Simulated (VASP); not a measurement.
# Lattice vibrations of ZnCu, part 3 of 3

Aim: the phonon dispersion and thermal properties of ZnCu. The start is a cell from a database of measured crystal structures.

VASP 6.6.1; PBEsol; plane waves and PAW (Zn, Cu).

So far. Step 2 (Relax the host): The run ended after 3 ionic steps, 0.016 eV below its first step, once forces and stress met EDIFFG = -0.02. Step 3 (Tight relaxation): The run ended after 5 ionic steps, 0.000 eV below its first step, once forces and stress met EDIFFG = -0.002.

## 4. Force constants in the supercell (continued)

From OUTCAR (step 4):

```text
  LATTYP: Found a simple cubic cell.
 ALAT       =     8.7269137293

The static configuration has the point symmetry O_h .

 Found     10 irreducible k-points:

   k-points           NKPTS =     10   k-points in BZ     NKDIM =     10   number of bands    NBANDS=    360

   dimension x,y,z NGX =    54 NGY =   54 NGZ =   54
   dimension x,y,z NGXF=   108 NGYF=  108 NGZF=  108

   ENCUT  =  360.0 eV  26.46 Ry    5.14 a.u.  13.50 13.50 13.50*2*pi/ulx,y,z

   NELECT =     621.0000    total number of electrons

 E-fermi :   5.6622

 k-point     1 :       0.0000    0.0000    0.0000
  band No.  band energies     occupation
    ...
    311       5.6775      0.87164
    312       5.6776      0.87011
    313       5.6776      0.87011
    314       5.6785      0.86307
    315       5.6820      0.83368
    316       8.1586     -0.00000
    317       8.1594     -0.00000
    318       8.1594     -0.00000
    319       8.1598     -0.00000
    320       8.1601     -0.00000
    ...

 k-point     2 :       0.2500    0.0000    0.0000
  band No.  band energies     occupation
    ...
    302       4.5927      2.00000
    303       5.0873      2.00037
    304       5.0873      2.00037
    305       5.0873      2.00037
    306       5.0873      2.00037
    307       5.7837      0.15364
    308       5.7837      0.15362
    309       5.7837      0.15362
    310       5.7837      0.15361
    311       5.8995     -0.07043
    ...

  energy-cutoff  :      360.00
  volume of cell :      664.63
      direct lattice vectors                 reciprocal lattice vectors
     8.726913729  0.000000000  0.000000000     0.114588047  0.000000000  0.000000000
     0.000000000  8.726913729  0.000000000     0.000000000  0.114588047  0.000000000
     0.000000000  0.000000000  8.726913729     0.000000000  0.000000000  0.114588047

 POSITION                                       TOTAL-FORCE (eV/Angst)
 -----------------------------------------------------------------------------------
      1.45449      1.45449      1.45449        -0.008802     -0.012471     -0.012471
      1.45449      1.45449      4.36346        -0.000657     -0.000058     -0.000000
      1.45449      1.45449      7.27243        -0.008802     -0.012471      0.012471
      1.45449      4.36346      1.45449        -0.000657      0.000000     -0.000058
      1.45449      4.36346      4.36346         0.000510      0.000000     -0.000000
      1.45449      4.36346      7.27243        -0.000657      0.000000      0.000058
      1.45449      7.27243      1.45449        -0.008802      0.012471     -0.012471
      1.45449      7.27243      4.36346        -0.000657      0.000058     -0.000000
      1.45449      7.27243      7.27243        -0.008802      0.012471      0.012471
      4.36346      1.45449      1.45449        -0.000654      0.000011      0.000011
      4.36346      1.45449      4.36346        -0.000048     -0.000002     -0.000000
      4.36346      1.45449      7.27243        -0.000654      0.000011     -0.000011
      4.36346      4.36346      1.45449        -0.000048      0.000000     -0.000002
      4.36346      4.36346      4.36346         0.000541      0.000000     -0.000000
      4.36346      4.36346      7.27243        -0.000048      0.000000      0.000002
      4.36346      7.27243      1.45449        -0.000654     -0.000011      0.000011
      4.36346      7.27243      4.36346        -0.000048      0.000002     -0.000000
      4.36346      7.27243      7.27243        -0.000654     -0.000011     -0.000011
      7.27243      1.45449      1.45449        -0.009042      0.012987      0.012987
      7.27243      1.45449      4.36346        -0.000662      0.000065     -0.000000
      7.27243      1.45449      7.27243        -0.009042      0.012987     -0.012987
      7.27243      4.36346      1.45449        -0.000662      0.000000      0.000065
      7.27243      4.36346      4.36346         0.000521      0.000000     -0.000000
      7.27243      4.36346      7.27243        -0.000662      0.000000     -0.000065
      7.27243      7.27243      1.45449        -0.009042     -0.012987      0.012987
      7.27243      7.27243      4.36346        -0.000662     -0.000065     -0.000000
      7.27243      7.27243      7.27243        -0.009042     -0.012987     -0.012987
     -0.01500      0.00000      0.00000         0.082234      0.000000     -0.000000
      0.00000      0.00000      2.90897         0.000362      0.000000      0.000005
      0.00000      0.00000      5.81794         0.000362      0.000000     -0.000005
      0.00000      2.90897      0.00000         0.000362      0.000005     -0.000000
      0.00000      2.90897      2.90897         0.000287     -0.000001     -0.000001
      0.00000      2.90897      5.81794         0.000287     -0.000001      0.000001
      0.00000      5.81794      0.00000         0.000362     -0.000005     -0.000000
      0.00000      5.81794      2.90897         0.000287      0.000001     -0.000001
      0.00000      5.81794      5.81794         0.000287      0.000001      0.000001
      2.90897      0.00000      0.00000         0.001036      0.000000     -0.000000
      2.90897      0.00000      2.90897        -0.001006      0.000000     -0.000609
[...]
-----------------------------------------------------------------------------------
[...]
4.363457  1.454486  4.363457     0.050995   -0.124836   -0.097717
      4.363457  1.454486  7.272428     0.149958   -0.142369    0.108449
      4.363457  4.363457  1.454486    -0.061452    0.096621   -0.063614
      4.363457  4.363457  4.363457    -0.136516    0.053433    0.064819
      4.363457  4.363457  7.272428    -0.037552    0.018084   -0.001205
      4.363457  7.272428  1.454486    -0.013442   -0.038251   -0.046081
      4.363457  7.272428  4.363457    -0.088505    0.071402   -0.019180
      4.363457  7.272428  7.272428     0.010458    0.124285    0.065261
      7.272428  1.454486  1.454486    -0.027382    0.128423    0.098963
      7.272428  1.454486  4.363457    -0.076103    0.061957   -0.083628
      7.272428  1.454486  7.272428    -0.065371    0.044423   -0.015335
      7.272428  4.363457  1.454486    -0.012345    0.082302    0.046081
      7.272428  4.363457  4.363457    -0.061066    0.039114    0.078908
      7.272428  4.363457  7.272428    -0.050334    0.003765   -0.124989
      7.272428  7.272428  1.454486     0.126437   -0.210724    0.063614
      7.272428  7.272428  4.363457     0.077716   -0.101071   -0.005091
      7.272428  7.272428  7.272428     0.088448   -0.048188   -0.058523
      0.000000  0.000000  0.000000     0.123631   -0.048390   -0.058701
      0.000000  0.000000  2.908971     0.034008   -0.016377    0.001091
      0.000000  0.000000  5.817942     0.055652   -0.087502    0.057610
      0.000000  2.908971  0.000000     0.080152   -0.064663    0.017370
      0.000000  2.908971  2.908971    -0.009471   -0.112555   -0.059101
      0.000000  2.908971  5.817942     0.012173    0.034641    0.041731
      0.000000  5.817942  0.000000    -0.046182    0.113053    0.088494
      0.000000  5.817942  2.908971    -0.135804    0.128932   -0.098213
      0.000000  5.817942  5.817942    -0.114160    0.052861    0.009719
      2.908971  0.000000  0.000000     0.055303   -0.035422   -0.071461
      2.908971  0.000000  2.908971     0.045584   -0.003410    0.113192
[...]
5.817942  5.817942  2.908971     0.076603    0.003248   -0.054091
      5.817942  5.817942  5.817942     0.089363   -0.072823    0.000000

   2 f  =    6.886332 THz    43.268101 2PiTHz  229.703317 cm-1    28.479569 meV
             X         Y         Z           dx          dy          dz
      1.454486  1.454486  1.454486     0.117140    0.003817    0.000000
      1.454486  1.454486  4.363457    -0.100065   -0.045197    0.041648
      1.454486  1.454486  7.272428    -0.087360    0.034521   -0.041648
      1.454486  4.363457  1.454486     0.188174   -0.132017   -0.021024
      1.454486  4.363457  4.363457    -0.029032    0.036760   -0.057091
      1.454486  4.363457  7.272428    -0.016326   -0.063982    0.078115
      1.454486  7.272428  1.454486     0.116391    0.128201   -0.100742
      1.454486  7.272428  4.363457    -0.100814    0.008437   -0.026386
      1.454486  7.272428  7.272428    -0.088109    0.029461    0.127129
      4.363457  1.454486  1.454486     0.029890   -0.028645    0.067236
      4.363457  1.454486  4.363457     0.056695   -0.077659    0.164813
      4.363457  1.454486  7.272428     0.111226    0.002060   -0.232049
      4.363457  4.363457  1.454486    -0.088676   -0.052023    0.046212
      4.363457  4.363457  4.363457    -0.061871    0.116754    0.066073
      4.363457  4.363457  7.272428    -0.007340    0.016012   -0.112285
      4.363457  7.272428  1.454486    -0.049355    0.080668   -0.033507
      4.363457  7.272428  4.363457    -0.022550   -0.039096    0.096778
      4.363457  7.272428  7.272428     0.031981   -0.018072   -0.063272
      7.272428  1.454486  1.454486    -0.147031    0.043138    0.054530
      7.272428  1.454486  4.363457     0.043370   -0.005876   -0.039687
      7.272428  1.454486  7.272428    -0.023866    0.073842   -0.014843
      7.272428  4.363457  1.454486    -0.099498   -0.052772    0.033507
      7.272428  4.363457  4.363457     0.090903    0.116005   -0.138427
      7.272428  4.363457  7.272428     0.023667    0.015263    0.104920
      7.272428  7.272428  1.454486    -0.067036    0.009634   -0.046212
      7.272428  7.272428  4.363457     0.123364   -0.110129   -0.107722
      7.272428  7.272428  7.272428     0.056128   -0.089105    0.153934
      0.000000  0.000000  0.000000     0.056031   -0.105735   -0.059837
      0.000000  0.000000  2.908971     0.006648   -0.014501    0.101688
      0.000000  0.000000  5.817942     0.080306    0.047113   -0.041850
      0.000000  2.908971  0.000000     0.020422    0.035406   -0.087644
      0.000000  2.908971  2.908971    -0.028962    0.016366    0.057300
      0.000000  2.908971  5.817942     0.044697   -0.073054    0.030344
      0.000000  5.817942  0.000000    -0.051344    0.070329   -0.149258
      0.000000  5.817942  2.908971    -0.100728   -0.001865    0.210148
      0.000000  5.817942  5.817942    -0.027069    0.025941   -0.060890
      2.908971  0.000000  0.000000    -0.082323   -0.105056    0.125362
      2.908971  0.000000  2.908971    -0.021433   -0.013822   -0.095017
[...]
5.817942  5.817942  2.908971     0.079114   -0.031263    0.037718
      5.817942  5.817942  5.817942    -0.106084   -0.003456    0.000000

   3 f  =    6.886332 THz    43.268101 2PiTHz  229.703317 cm-1    28.479569 meV
             X         Y         Z           dx          dy          dz
    [... 9114 further lines ...]
      5.817942  5.817942  0.000000     0.113449   -0.073722   -0.004207
      5.817942  5.817942  2.908971     0.113449   -0.073722   -0.004207
      5.817942  5.817942  5.817942     0.113449   -0.073722   -0.004207

 ELASTIC MODULI CONTR FROM IONIC RELAXATION (kBar)
 Direction    XX          YY          ZZ          XY          YZ          ZX
 --------------------------------------------------------------------------------
 XX           0.0000      0.0000      0.0000      0.0000      0.0000      0.0000
 YY           0.0000      0.0000      0.0000      0.0000      0.0000      0.0000
 ZZ           0.0000      0.0000      0.0000      0.0000      0.0000      0.0000
 XY           0.0000      0.0000      0.0000      0.0000      0.0000      0.0000
 YZ           0.0000      0.0000      0.0000      0.0000      0.0000      0.0000
 ZX           0.0000      0.0000      0.0000      0.0000      0.0000      0.0000
 --------------------------------------------------------------------------------

[... 1 part as in an earlier step ...]

[... 7 further parts left out ...]
```

The last energy, forces, stress and levels in OUTCAR belong to the last displaced cell, not to the cell of POSCAR.

Numbers from this step:

| Property | Result |
| --- | --- |
| electrons | 621 |
| lowest frequency | -50.91 cm⁻¹ |
| highest frequency | 235.5 cm⁻¹ |
| dynamically stable | no |

No long-range dipole term. Phonon branches along the path, in cm⁻¹:

| point | branch 1 | branch 2 | branch 3 | branch 4 | branch 5 | branch 6 |
| --- | --- | --- | --- | --- | --- | --- |
| Γ | 0 | 0 | 0 | 209 | 209 | 209 |
| 0.53 of the way | 93 | 93 | 113 | 193 | 193 | 201 |
| X | 154 | 154 | 154 | 154 | 162 | 187 |
| 0.53 of the way | 66 | 76 | 155 | 158 | 217 | 223 |
| M | -51 | -51 | 156 | 161 | 235 | 235 |
| 0.47 of the way | 39 | 125 | 133 | 179 | 183 | 225 |
| Γ | 0 | 0 | 0 | 209 | 209 | 209 |
| 0.53 of the way | 93 | 93 | 104 | 201 | 201 | 207 |
| R | 144 | 144 | 144 | 169 | 169 | 169 |
| 0.53 of the way | 72 | 90 | 146 | 160 | 214 | 221 |
| X | 154 | 154 | 154 | 154 | 162 | 187 |
| jump to M | -51 | -51 | 156 | 161 | 235 | 235 |
| 0.53 of the way | 77 | 77 | 152 | 163 | 212 | 212 |
| R | 144 | 144 | 144 | 169 | 169 | 169 |

The phonon branches as a text plot (rows in cm⁻¹):

```
    230 |            ********                             **
    218 |          **     *  ****         **       ****     **
    206 |****     **       *   ***********  *     ** ***
    194 |   **** **           ***   *   * ** *   *     **     *
    182 |     * **          ***      * *    *** *       **     *
    170 |      *          ** *                *****           ***
    158 |      ***********            *            ***********
    146 |     *  *        ** *                **********     ****
    134 |      * *          *          *     ***        *
    122 |    **   *         * *      *  *   **  *     **       *
    110 |         *          *           ***     *     *
     98 |   **     *       *   *    *    *  *     *  **       *
     86 |   *                 *         * **      ***
     74 |  *        *     *    **     **           ***       *
     62 |  *        *                *
     51 | *                     *   *                       *
     39 | *          *      ****   *
     27 |            *          **
     15 |*                 *     * *
      3 |                         *
     -9 |
    -21 |                **                                *
    -33 |             *
    -45 |              ***                                *
         Γ      X      M          Γ            R        X|M     R
```

The phonon density of states by frequency; read off at these points:

frequency (cm⁻¹), phonon density of states (states/cm⁻¹/cell) and a bar:
```
    -60.0     0.0000 
    -50.0     0.0007 
    -40.0     0.0021 #
    -30.0     0.0024 #
    -20.0     0.0019 #
    -10.0     0.0012 
      0.0     0.0006 
     10.0     0.0011 
     20.0     0.0027 #
     30.0     0.0061 ##
     40.0     0.0103 ####
     50.0     0.0153 ######
     60.0     0.0193 ########
     70.0     0.0268 ###########
     71.7     0.0276 ###########
     80.0     0.0267 ###########
     90.0     0.0237 ##########
    100.0     0.0193 ########
    110.0     0.0213 #########
    120.0     0.0216 #########
    130.0     0.0245 ##########
    140.0     0.0317 #############
    150.0     0.0374 ###############
    160.0     0.0402 ################
    165.1     0.0459 ###################
    170.0     0.0384 ################
    180.0     0.0283 ############
    190.0     0.0263 ###########
    200.0     0.0303 ############
    210.0     0.0527 #####################
    215.8     0.0737 ##############################
    220.0     0.0649 ##########################
    230.0     0.0237 ##########
    240.0     0.0004 
    250.0     0.0000
```

## 5. Outcome

```yaml
highest_frequency: 235 cm⁻¹
lowest_frequency: -50.9 cm⁻¹
```

**Reading.** The spectrum reaches 235 cm⁻¹, and its lowest point lies at -51 cm⁻¹. Imaginary modes (printed as negative) make the structure unstable in the harmonic picture at these settings. Where their wave vectors fit the supercell they are computed directly; elsewhere they may come from the interpolation. Frequencies between the wave vectors that fit the supercell are interpolated.

What the underlying runs cost (VASP, PBEsol, ZnCu), all on 4 MPI ranks of Intel Xeon Platinum 8488C (Sapphire Rapids), shared host:

| run | atoms | k-mesh | cutoff | wall time |
| --- | --- | --- | --- | --- |
| cell relaxation | 2 | 11×11×11 | 390 eV | 14 s |
| cell relaxation | 2 | 11×11×11 | 360 eV | 21 s |
| finite displacements | 54 | 4×4×4 | 360 eV | 1.6 h |

[Lines on the potential files, build, host, timing and source positions are cut from VASP's logs without a mark.]

[Logs are printed without paths, hosts, clocks, repeated set-up lines and the standing remarks that a program may print on its own settings, such as how far it seeks lower states.]

[Hosts, paths, dates, database ids (printed as entryN), source tags and the programs' standing remarks are cut or masked in the printed files.]

[Runs that stopped without an error message from VASP are left out.]
